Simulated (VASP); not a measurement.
# CaC2 (C2/m) in VASP: relaxation of the atoms with PBEsol

Aim: the relaxation of the atoms of CaC2 with PBEsol.

Program: VASP 6.6.1. These are calculated values, not measurements. Logs are shortened: lines on timing, memory, paths and dates and some standing lists are left out, and cuts for length are marked.

### 1 The cell of the first run

Symmetry: C2/m, No. 12, monoclinic system. The conventional cell has a = 7.070 Å, b = 3.777 Å, c = 7.345 Å, α = 90.00°, β = 106.87°, γ = 90.00°. Within 3.3 Å of Ca (site symmetry m) lie 9 C at 2.54 to 2.89 Å. Within 1.7 Å of C (site symmetry m) lie 1 C at 1.26 Å. C (site symmetry m) has 1 C at 1.26 Å within 1.7 Å.

### 2 Relaxation of the atoms, PBEsol

The input, INCAR:

```
SYSTEM = CaC2
PREC = Accurate
ENCUT = 520
EDIFF = 1E-7
ISMEAR = -1
SIGMA = 0.01
LREAL = Auto
LASPH = .True.
NELM = 100
ALGO = Normal
ISIF = 2
LWAVE = .False.
LCHARG = .False.
GGA = PS
IBRION = 2
NSW = 100
EDIFFG = -0.015
```

The input, KPOINTS:

```
Automatic mesh
0
Gamma
  1 1 1
  0 0 0
```

The input, POSCAR:

```
CaC2
1.0
   -9.2042096175      3.7770015242      7.0248205442
    4.9348411916     -3.7770015242      7.0306227855
    9.2042096175      3.7770015242     -7.0248205442
Ca C
16 32
Direct
    0.1266967350      0.0263300901      0.3996333551
    0.1266967350      0.5263300901      0.8996333551
    0.3766967350      0.2763300901      0.8996333551
    0.3766967350      0.7763300901      0.3996333551
    0.6266967350      0.0263300901      0.8996333551
    0.6266967350      0.5263300901      0.3996333551
    0.8766967350      0.2763300901      0.3996333551
    0.8766967350      0.7763300901      0.8996333551
    0.1233032650      0.2236699099      0.1003666449
    0.1233032650      0.7236699099      0.6003666449
    0.3733032650      0.4736699099      0.6003666449
    0.3733032650      0.9736699099      0.1003666449
    0.6233032650      0.2236699099      0.6003666449
    0.6233032650      0.7236699099      0.1003666449
    0.8733032650      0.4736699099      0.1003666449
    0.8733032650      0.9736699099      0.6003666449
    0.0327001531      0.0728162897      0.5401161366
    0.0327001531      0.5728162897      0.0401161366
    0.2827001531      0.3228162897      0.0401161366
    0.2827001531      0.8228162897      0.5401161366
    0.5327001531      0.0728162897      0.0401161366
    0.5327001531      0.5728162897      0.5401161366
    0.7827001531      0.3228162897      0.5401161366
    0.7827001531      0.8228162897      0.0401161366
    0.2172998469      0.1771837103      0.9598838634
    0.2172998469      0.6771837103      0.4598838634
    0.4672998469      0.4271837103      0.4598838634
    0.4672998469      0.9271837103      0.9598838634
    0.7172998469      0.1771837103      0.4598838634
    0.7172998469      0.6771837103      0.9598838634
    0.9672998469      0.4271837103      0.9598838634
    0.9672998469      0.9271837103      0.4598838634
    0.0294864548      0.2549250907      0.2254386359
    0.0294864548      0.7549250907      0.7254386359
    0.2794864548      0.0049250907      0.2254386359
    0.2794864548      0.5049250907      0.7254386359
    0.5294864548      0.2549250907      0.7254386359
    0.5294864548      0.7549250907      0.2254386359
    0.7794864548      0.0049250907      0.7254386359
    0.7794864548      0.5049250907      0.2254386359
    0.2205135452      0.4950749093      0.7745613641
    0.2205135452      0.9950749093      0.2745613641
    0.4705135452      0.2450749093      0.7745613641
    0.4705135452      0.7450749093      0.2745613641
    0.7205135452      0.4950749093      0.2745613641
    0.7205135452      0.9950749093      0.7745613641
    0.9705135452      0.2450749093      0.2745613641
    0.9705135452      0.7450749093      0.7745613641
```

Potentials or basis: VASP PAW PBE potentials, release 64 (Ca_sv, C).

Launch:

```bash
$ cat potpaw_PBE.64/Ca_sv/POTCAR potpaw_PBE.64/C/POTCAR > POTCAR
$ mpirun -np 1 vasp_gam > vasp.out
```

OUTCAR:

```text
SYSTEM = CaC2
   PREC = Accurate
   ENCUT = 520
   EDIFF = 1E-7
   ISMEAR = -1
   LREAL = Auto
   LASPH = .True.
   NELM = 100
   ISIF = 2
   GGA = PS
   IBRION = 2
   NSW = 100
   EDIFFG = -0.015

 ion  position               nearest neighbor table
   1  0.127  0.026  0.400-  42 2.54  20 2.57  24 2.57
   2  0.127  0.526  0.900-  41 2.54  19 2.57  23 2.57
   3  0.377  0.276  0.900-  43 2.54  21 2.57  17 2.57
   4  0.377  0.776  0.400-  44 2.54  22 2.57  18 2.57
   5  0.627  0.026  0.900-  46 2.54  24 2.57  20 2.57
   6  0.627  0.526  0.400-  45 2.54  23 2.57  19 2.57
[... 28 lines left out ...]
  35  0.279  0.005  0.225-  42 1.26  12 2.54
  36  0.279  0.505  0.725-  41 1.26  11 2.54
  37  0.529  0.255  0.725-  43 1.26  13 2.54
  38  0.529  0.755  0.225-  44 1.26  14 2.54
[... 8 lines left out ...]
  47  0.971  0.245  0.275-  33 1.26   7 2.54
  48  0.971  0.745  0.775-  34 1.26   8 2.54

  LATTYP: Found a base centered monoclinic cell.
 ALAT       =    17.1793264523
 B/A-ratio  =     0.4397147391
 C/A-ratio  =     0.8230271448
 COS(beta)  =    -0.5748451135

  Lattice vectors:

 A1 = (  -4.9348411916,  -3.7770015242,  -7.0306227855)
 A2 = (  -4.9348411916,   3.7770015242,  -7.0306227855)
 A3 = (  14.1390508091,   0.0000000000,   0.0058022413)

Analysis of symmetry for initial positions (statically):
=====================================================================
 Subroutine PRICEL returns following result:

  LATTYP: Found a base centered monoclinic cell.
 ALAT       =     7.0695259998
 B/A-ratio  =     0.5342651720
 C/A-ratio  =     1.0389348526
 COS(beta)  =    -0.2902470805

  Lattice vectors:

 A1 = (  -3.5347627023,  -1.8885007621,  -0.0014505603)
 A2 = (  -3.5347627023,   1.8885007621,  -0.0014505603)
 A3 = (   2.1346842130,   0.0000000000,  -7.0277216649)

   8 primitive cells build up your supercell.

 Routine SETGRP: Setting up the symmetry group for a
 base centered monoclinic supercell.

 Subroutine GETGRP returns: Found  4 space group operations
 (whereof  4 operations were pure point group operations)
 out of a pool of  4 trial point group operations.

The static configuration has the point symmetry C_2h.

Analysis of symmetry for dynamics (positions and initial velocities):
=====================================================================
 Subroutine PRICEL returns following result:

  LATTYP: Found a base centered monoclinic cell.
 ALAT       =     7.0695259998
 B/A-ratio  =     0.5342651720
 C/A-ratio  =     1.0389348526
 COS(beta)  =    -0.2902470805

  Lattice vectors:

 A1 = (  -3.5347627023,  -1.8885007621,  -0.0014505603)
 A2 = (  -3.5347627023,   1.8885007621,  -0.0014505603)
 A3 = (   2.1346842130,   0.0000000000,  -7.0277216649)

   8 primitive cells build up your supercell.

 Routine SETGRP: Setting up the symmetry group for a
 base centered monoclinic supercell.

 Subroutine GETGRP returns: Found  4 space group operations
 (whereof  4 operations were pure point group operations)
 out of a pool of  4 trial point group operations.

The dynamic configuration has the point symmetry C_2h.

 Subroutine INISYM returns: Found  4 space group operations
 (whereof  4 operations are pure point group operations),
 and found     8 'primitive' translations

----------------------------------------------------------------------------------------

                                     Primitive cell

  volume of cell :      93.8374

  direct lattice vectors                    reciprocal lattice vectors
    -3.534762702 -1.888500762 -0.001450560    -0.141434581 -0.264760285 -0.042961031
    -3.534762702  1.888500762 -0.001450560    -0.141434581  0.264760285 -0.042961031
     2.134684213  0.000000000 -7.027721665     0.000058386  0.000000000 -0.142275891

  length of vectors
     4.007615824  4.007615824  7.344776953     0.303228296  0.303228296  0.142275903

  position of ions in fractional coordinates (direct lattice)
     0.200733290  0.200733290  0.246606530
     0.799266710  0.799266710  0.753393470
     0.919767727  0.919767727  0.434599694
     0.080232273  0.080232273  0.565400306
     0.549122728  0.549122728  0.941027090
     0.450877272  0.450877272  0.058972910

  ion indices of the primitive-cell ions
   primitive index   ion index
                 1           1
                 2          16
                 3          17
                 4          32
                 5          35
                 6          42

----------------------------------------------------------------------------------------

 KPOINTS: Automatic mesh

Automatic generation of k-mesh.
 Grid dimensions read from file:
 generate k-points for:    1    1    1

 Generating k-lattice:

  Cartesian coordinates                     Fractional coordinates (reciprocal lattice)
    -0.000029193  0.132380143  0.071137946     1.000000000  0.000000000  0.000000000
     0.070688098  0.000000000  0.092618461    -0.000000000  1.000000000  0.000000000
     0.070717291  0.132380143  0.021480515     0.000000000  0.000000000  1.000000000

  Length of vectors
     0.150283433  0.116511744  0.151614148

  Shift w.r.t. Gamma in fractional coordinates (k-lattice)
     0.000000000  0.000000000  0.000000000

 Subroutine IBZKPT returns following result:
 ===========================================

 Found      1 irreducible k-points:

 Following reciprocal coordinates:
            Coordinates               Weight
  0.000000  0.000000  0.000000      1.000000
   k-points           NKPTS =      1   k-points in BZ     NKDIM =      1   number of bands    NBANDS=    172
   number of dos      NEDOS =    301   number of ions     NIONS =     48
   total plane-waves  NPLWV = 645120
   dimension x,y,z NGX =    96 NGY =   70 NGZ =   96
   dimension x,y,z NGXF=   192 NGYF=  140 NGZF=  192
   ions per type =              16  32
   NGX,Y,Z   is equivalent  to a cutoff of  13.10, 12.40, 13.10 a.u.
   NGXF,Y,Z  is equivalent  to a cutoff of  26.21, 24.80, 26.21 a.u.
 SYSTEM =  CaC2
   PREC   = accura    normal or accurate (medium, high low for compatibility)
   ISTART =      0    job   : 0-new  1-cont  2-samecut
   ICHARG =      2    charge: 1-file 2-atom 10-const
   ISPIN  =      1    spin polarized calculation?
   LNONCOLLINEAR =      F non collinear calculations
   LSORBIT =      F    spin-orbit coupling
   LASPH  =      T    aspherical Exc in radial PAW
   ENCUT  =  520.0 eV  38.22 Ry    6.18 a.u.  22.65 17.45 22.65*2*pi/ulx,y,z
   NELM   =    100;   NELMIN=  2; NELMDL= -5     # of ELM steps
   EDIFF  = 0.1E-06   stopping-criterion for ELM
   LREAL  =      T    real-space projection
   EDIFFG = -.1E-01   stopping-criterion for IOM
   NSW    =    100    number of steps for IOM
   IBRION =      2    ionic relax: 0-MD 1-quasi-New 2-CG
   NFREE  =      1    steps in history (QN), initial steepest desc. (CG)
   ISIF   =      2    stress and relaxation
   ISYM   =      2    0-nonsym 1-usesym 2-fastsym
   POTIM  = 0.5000    time-step for ionic-motion
   TEBEG  =    0.0;   TEEND  =   0.0 temperature during run
   PSTRESS=    0.0 pullay stress
   NELECT =     288.0000    total number of electrons
   NUPDOWN=      -1.0000    fix difference up-down
   EMIN   =  10.00;   EMAX   =-10.00  energy-range for DOS
   EFERMI =   0.00;   METHOD = LEGACY
   ISMEAR =    -1;   SIGMA  =   0.01  broadening in eV -4-tet -1-fermi 0-gaus
   EFERMI_NEDOS =   21; number of points for ismear=-14 and -15
   IALGO  =     38    algorithm
   IMIX   =      4    mixing-type and parameters
     AMIX     =   0.40;   BMIX     =  1.00
     AMIX_MAG =   1.60;   BMIX_MAG =  1.00
  volume/ion in A,a.u.               =      15.64       105.54
  Fermi-wavevector in a.u.,A,eV,Ry     =   1.189553  2.247928 19.252723  1.415035
  Thomas-Fermi vector in A             =   2.325657
   LORBIT       =      0    0 simple, 1 ext, 2 COOP (PROOUT), +10 PAW based schemes
   GGA     = PS    functional components
   LHFCALC =     F    Hartree Fock is set to
   AEXX    =    0.0000 exact exchange contribution
   IVDW    =     0    specifies the selected vdW correction
   LEPSILON=     F    determine dielectric tensor
   LRPA    =     F    only Hartree local field effects (RPA)
 conjugate gradient relaxation of ions
 non-spin polarized calculation
  energy-cutoff  :      520.00
  volume of cell :      750.70
 maximum number of plane-waves:     10119
 NGX is ok and might be reduce to    90
   NGX = 45   NGY = 35   NGZ = 45

--------------------------------------- Ionic step        1  -------------------------------------------

 number of electron     288.0000005 magnetization

 Free energy of the ion-electron system (eV)
  ---------------------------------------------------
  ext. energy  EPLUGINS =         0.00000000
  ---------------------------------------------------
  free energy    TOTEN  =      -338.77000158 eV

  energy without entropy =     -338.77000158  energy(sigma->0) =     -338.77000158

------------------------ aborting loop because EDIFF is reached ----------------------------------------

  FORCE on cell =-STRESS in cart. coord.  units (eV):
  Direction    XX          YY          ZZ          XY          YZ          ZX
  --------------------------------------------------------------------------------------
  -------------------------------------------------------------------------------------
  Total        1.5986210      6.4464784      0.1922012      0.0000000     -0.0000000     -0.8474748
  in kB        3.4118506     13.7583710      0.4102046      0.0000000     -0.0000000     -1.8087198
  external PRESSURE =       5.8601421 kB  Pullay stress =       0.0000000 kB
[... 227 lines left out ...]
  FREE ENERGIE OF THE ION-ELECTRON SYSTEM (eV)
  ---------------------------------------------------
  free  energy   TOTEN  =      -338.7717493592 eV

  energy  without entropy=     -338.7717493592  energy(sigma->0) =     -338.77174936

[... ionic steps 4 to 7 ...]

--------------------------------------- Ionic step        8  -------------------------------------------

 number of electron     288.0000013 magnetization

------------------------ aborting loop because EDIFF is reached ----------------------------------------
[... 159 lines left out ...]
--------------------------------------- Ionic step       10  -------------------------------------------

 number of electron     288.0000014 magnetization

 Free energy of the ion-electron system (eV)
  ---------------------------------------------------
  ext. energy  EPLUGINS =         0.00000000
  ---------------------------------------------------
  free energy    TOTEN  =      -338.77508352 eV

  energy without entropy =     -338.77508352  energy(sigma->0) =     -338.77508352

 E-fermi :   1.2185     XC(G=0):  -9.6726

 val. band max:        0.8648273496   @ k =   0.0000   0.0000   0.0000
 cond. band min:       3.9338084595   @ k =   0.0000   0.0000   0.0000
 fundamental gap:      3.0689811098
 Fermi energy:         1.2185332064

 k-point     1 :       0.0000    0.0000    0.0000
  band No.  band energies     occupation
      1     -37.1216      2.00000
      2     -37.1149      2.00000
      3     -37.1149      2.00000
      4     -37.1128      2.00000
      5     -37.1109      2.00000
      6     -37.1109      2.00000
[... 148 lines left out ...]
    155       4.9568      0.00000
    156       5.4783      0.00000
 [bands above 156 left out]

------------------------ aborting loop because EDIFF is reached ----------------------------------------

  FORCE on cell =-STRESS in cart. coord.  units (eV):
  Direction    XX          YY          ZZ          XY          YZ          ZX
  --------------------------------------------------------------------------------------
  -------------------------------------------------------------------------------------
  Total       -0.0640202      6.2726246     -1.1841856      0.0000000      0.0000000     -0.8919239
  in kB       -0.1366348     13.3873243     -2.5273435      0.0000000      0.0000000     -1.9035850
  external PRESSURE =       3.5744487 kB  Pullay stress =       0.0000000 kB
[... 63 lines left out ...]
  FREE ENERGIE OF THE ION-ELECTRON SYSTEM (eV)
  ---------------------------------------------------
  free  energy   TOTEN  =      -338.7750835202 eV

  energy  without entropy=     -338.7750835202  energy(sigma->0) =     -338.77508352

 reached required accuracy - stopping structural energy minimisation
```

Wall time 87 min (1 thread of Intel Xeon 8259CL, shared host); peak memory 1.3 GiB.

Results:

| Item | Value |
| --- | --- |
| Free energy | -338.7751 eV |
| Energy gained by relaxing | 0.1 meV/atom |
| Ionic steps | 10 |
| Pressure after relaxing | 0.4 GPa |
| Largest force after relaxing | 0.009 eV/Å |
| Band gap on the k mesh | 3.07 eV |

Forces on the atoms (eV/Å):
```
Ca  -0.004  0.000  0.003
Ca  -0.004  0.000  0.003
Ca  -0.004  0.000  0.003
Ca  -0.004  0.000  0.003
Ca  -0.004  0.000  0.003
Ca  -0.004  0.000  0.003
Ca  -0.004  0.000  0.003
Ca  -0.004  0.000  0.003
Ca   0.004  0.000 -0.003
Ca   0.004  0.000 -0.003
Ca   0.004  0.000 -0.003
Ca   0.004  0.000 -0.003
Ca   0.004  0.000 -0.003
Ca   0.004  0.000 -0.003
Ca   0.004  0.000 -0.003
Ca   0.004  0.000 -0.003
C    0.001  0.000 -0.001
C    0.001  0.000 -0.001
C    0.001  0.000 -0.001
C    0.001  0.000 -0.001
C    0.001  0.000 -0.001
C    0.001  0.000 -0.001
C    0.001  0.000 -0.001
C    0.001  0.000 -0.001
C   -0.001  0.000  0.001
C   -0.001  0.000  0.001
C   -0.001  0.000  0.001
C   -0.001  0.000  0.001
C   -0.001  0.000  0.001
C   -0.001  0.000  0.001
C   -0.001  0.000  0.001
C   -0.001  0.000  0.001
C    0.001  0.000 -0.009
C    0.001  0.000 -0.009
C    0.001  0.000 -0.009
C    0.001  0.000 -0.009
C    0.001  0.000 -0.009
C    0.001  0.000 -0.009
C    0.001  0.000 -0.009
C    0.001  0.000 -0.009
C   -0.001  0.000  0.009
C   -0.001  0.000  0.009
C   -0.001  0.000  0.009
C   -0.001  0.000  0.009
C   -0.001  0.000  0.009
C   -0.001  0.000  0.009
C   -0.001  0.000  0.009
C   -0.001  0.000  0.009
```

The path:
```csv
step,energy change (eV),largest force (eV/Å),pressure (GPa)
1,0.0000,0.1374,0.59
2,0.0609,0.8639,-0.52
3,-0.0017,0.0449,0.43
4,-0.0029,0.0322,0.42
5,-0.0042,0.0179,0.40
6,-0.0046,0.0489,0.36
7,-0.0046,0.0591,0.35
8,-0.0047,0.0538,0.36
9,-0.0049,0.0382,0.36
10,-0.0051,0.0092,0.36
```

Final structure:
```cif
data_structure
_symmetry_space_group_name_H-M 'P 1'
_symmetry_Int_Tables_number 1
_cell_length_a 12.1791
_cell_length_b 9.3834
_cell_length_c 12.1791
_cell_angle_alpha 99.181
_cell_angle_beta 143.867
_cell_angle_gamma 95.170
_cell_volume 750.70
loop_
_atom_site_label
_atom_site_type_symbol
_atom_site_fract_x
_atom_site_fract_y
_atom_site_fract_z
_atom_site_occupancy
Ca1 Ca 0.12698 0.02732 0.40034 1
Ca2 Ca 0.12698 0.52732 0.90034 1
Ca3 Ca 0.37698 0.27732 0.90034 1
Ca4 Ca 0.37698 0.77732 0.40034 1
Ca5 Ca 0.62698 0.02732 0.90034 1
Ca6 Ca 0.62698 0.52732 0.40034 1
Ca7 Ca 0.87698 0.27732 0.40034 1
Ca8 Ca 0.87698 0.77732 0.90034 1
Ca9 Ca 0.12302 0.22268 0.09966 1
Ca10 Ca 0.12302 0.72268 0.59966 1
Ca11 Ca 0.37302 0.47268 0.59966 1
Ca12 Ca 0.37302 0.97268 0.09966 1
Ca13 Ca 0.62302 0.22268 0.59966 1
Ca14 Ca 0.62302 0.72268 0.09966 1
Ca15 Ca 0.87302 0.47268 0.09966 1
Ca16 Ca 0.87302 0.97268 0.59966 1
C1 C 0.03277 0.07294 0.54017 1
C2 C 0.03277 0.57294 0.04017 1
C3 C 0.28277 0.32294 0.04017 1
C4 C 0.28277 0.82294 0.54017 1
C5 C 0.53277 0.07294 0.04017 1
C6 C 0.53277 0.57294 0.54017 1
C7 C 0.78277 0.32294 0.54017 1
C8 C 0.78277 0.82294 0.04017 1
C9 C 0.21723 0.17706 0.95983 1
C10 C 0.21723 0.67706 0.45983 1
C11 C 0.46723 0.42706 0.45983 1
C12 C 0.46723 0.92706 0.95983 1
C13 C 0.71723 0.17706 0.45983 1
C14 C 0.71723 0.67706 0.95983 1
C15 C 0.96723 0.42706 0.95983 1
C16 C 0.96723 0.92706 0.45983 1
C17 C 0.02931 0.25446 0.22515 1
C18 C 0.02931 0.75446 0.72515 1
C19 C 0.27931 0.00446 0.22515 1
C20 C 0.27931 0.50446 0.72515 1
C21 C 0.52931 0.25446 0.72515 1
C22 C 0.52931 0.75446 0.22515 1
C23 C 0.77931 0.00446 0.72515 1
C24 C 0.77931 0.50446 0.22515 1
C25 C 0.22069 0.49554 0.77485 1
C26 C 0.22069 0.99554 0.27485 1
C27 C 0.47069 0.24554 0.77485 1
C28 C 0.47069 0.74554 0.27485 1
C29 C 0.72069 0.49554 0.27485 1
C30 C 0.72069 0.99554 0.77485 1
C31 C 0.97069 0.24554 0.27485 1
C32 C 0.97069 0.74554 0.77485 1
```

Caveat: the k points lie up to 0.94 Å⁻¹ apart, too coarse for converged energies, forces and pressures; the PAW data sets were made with another functional, which shifts forces and pressure a little.
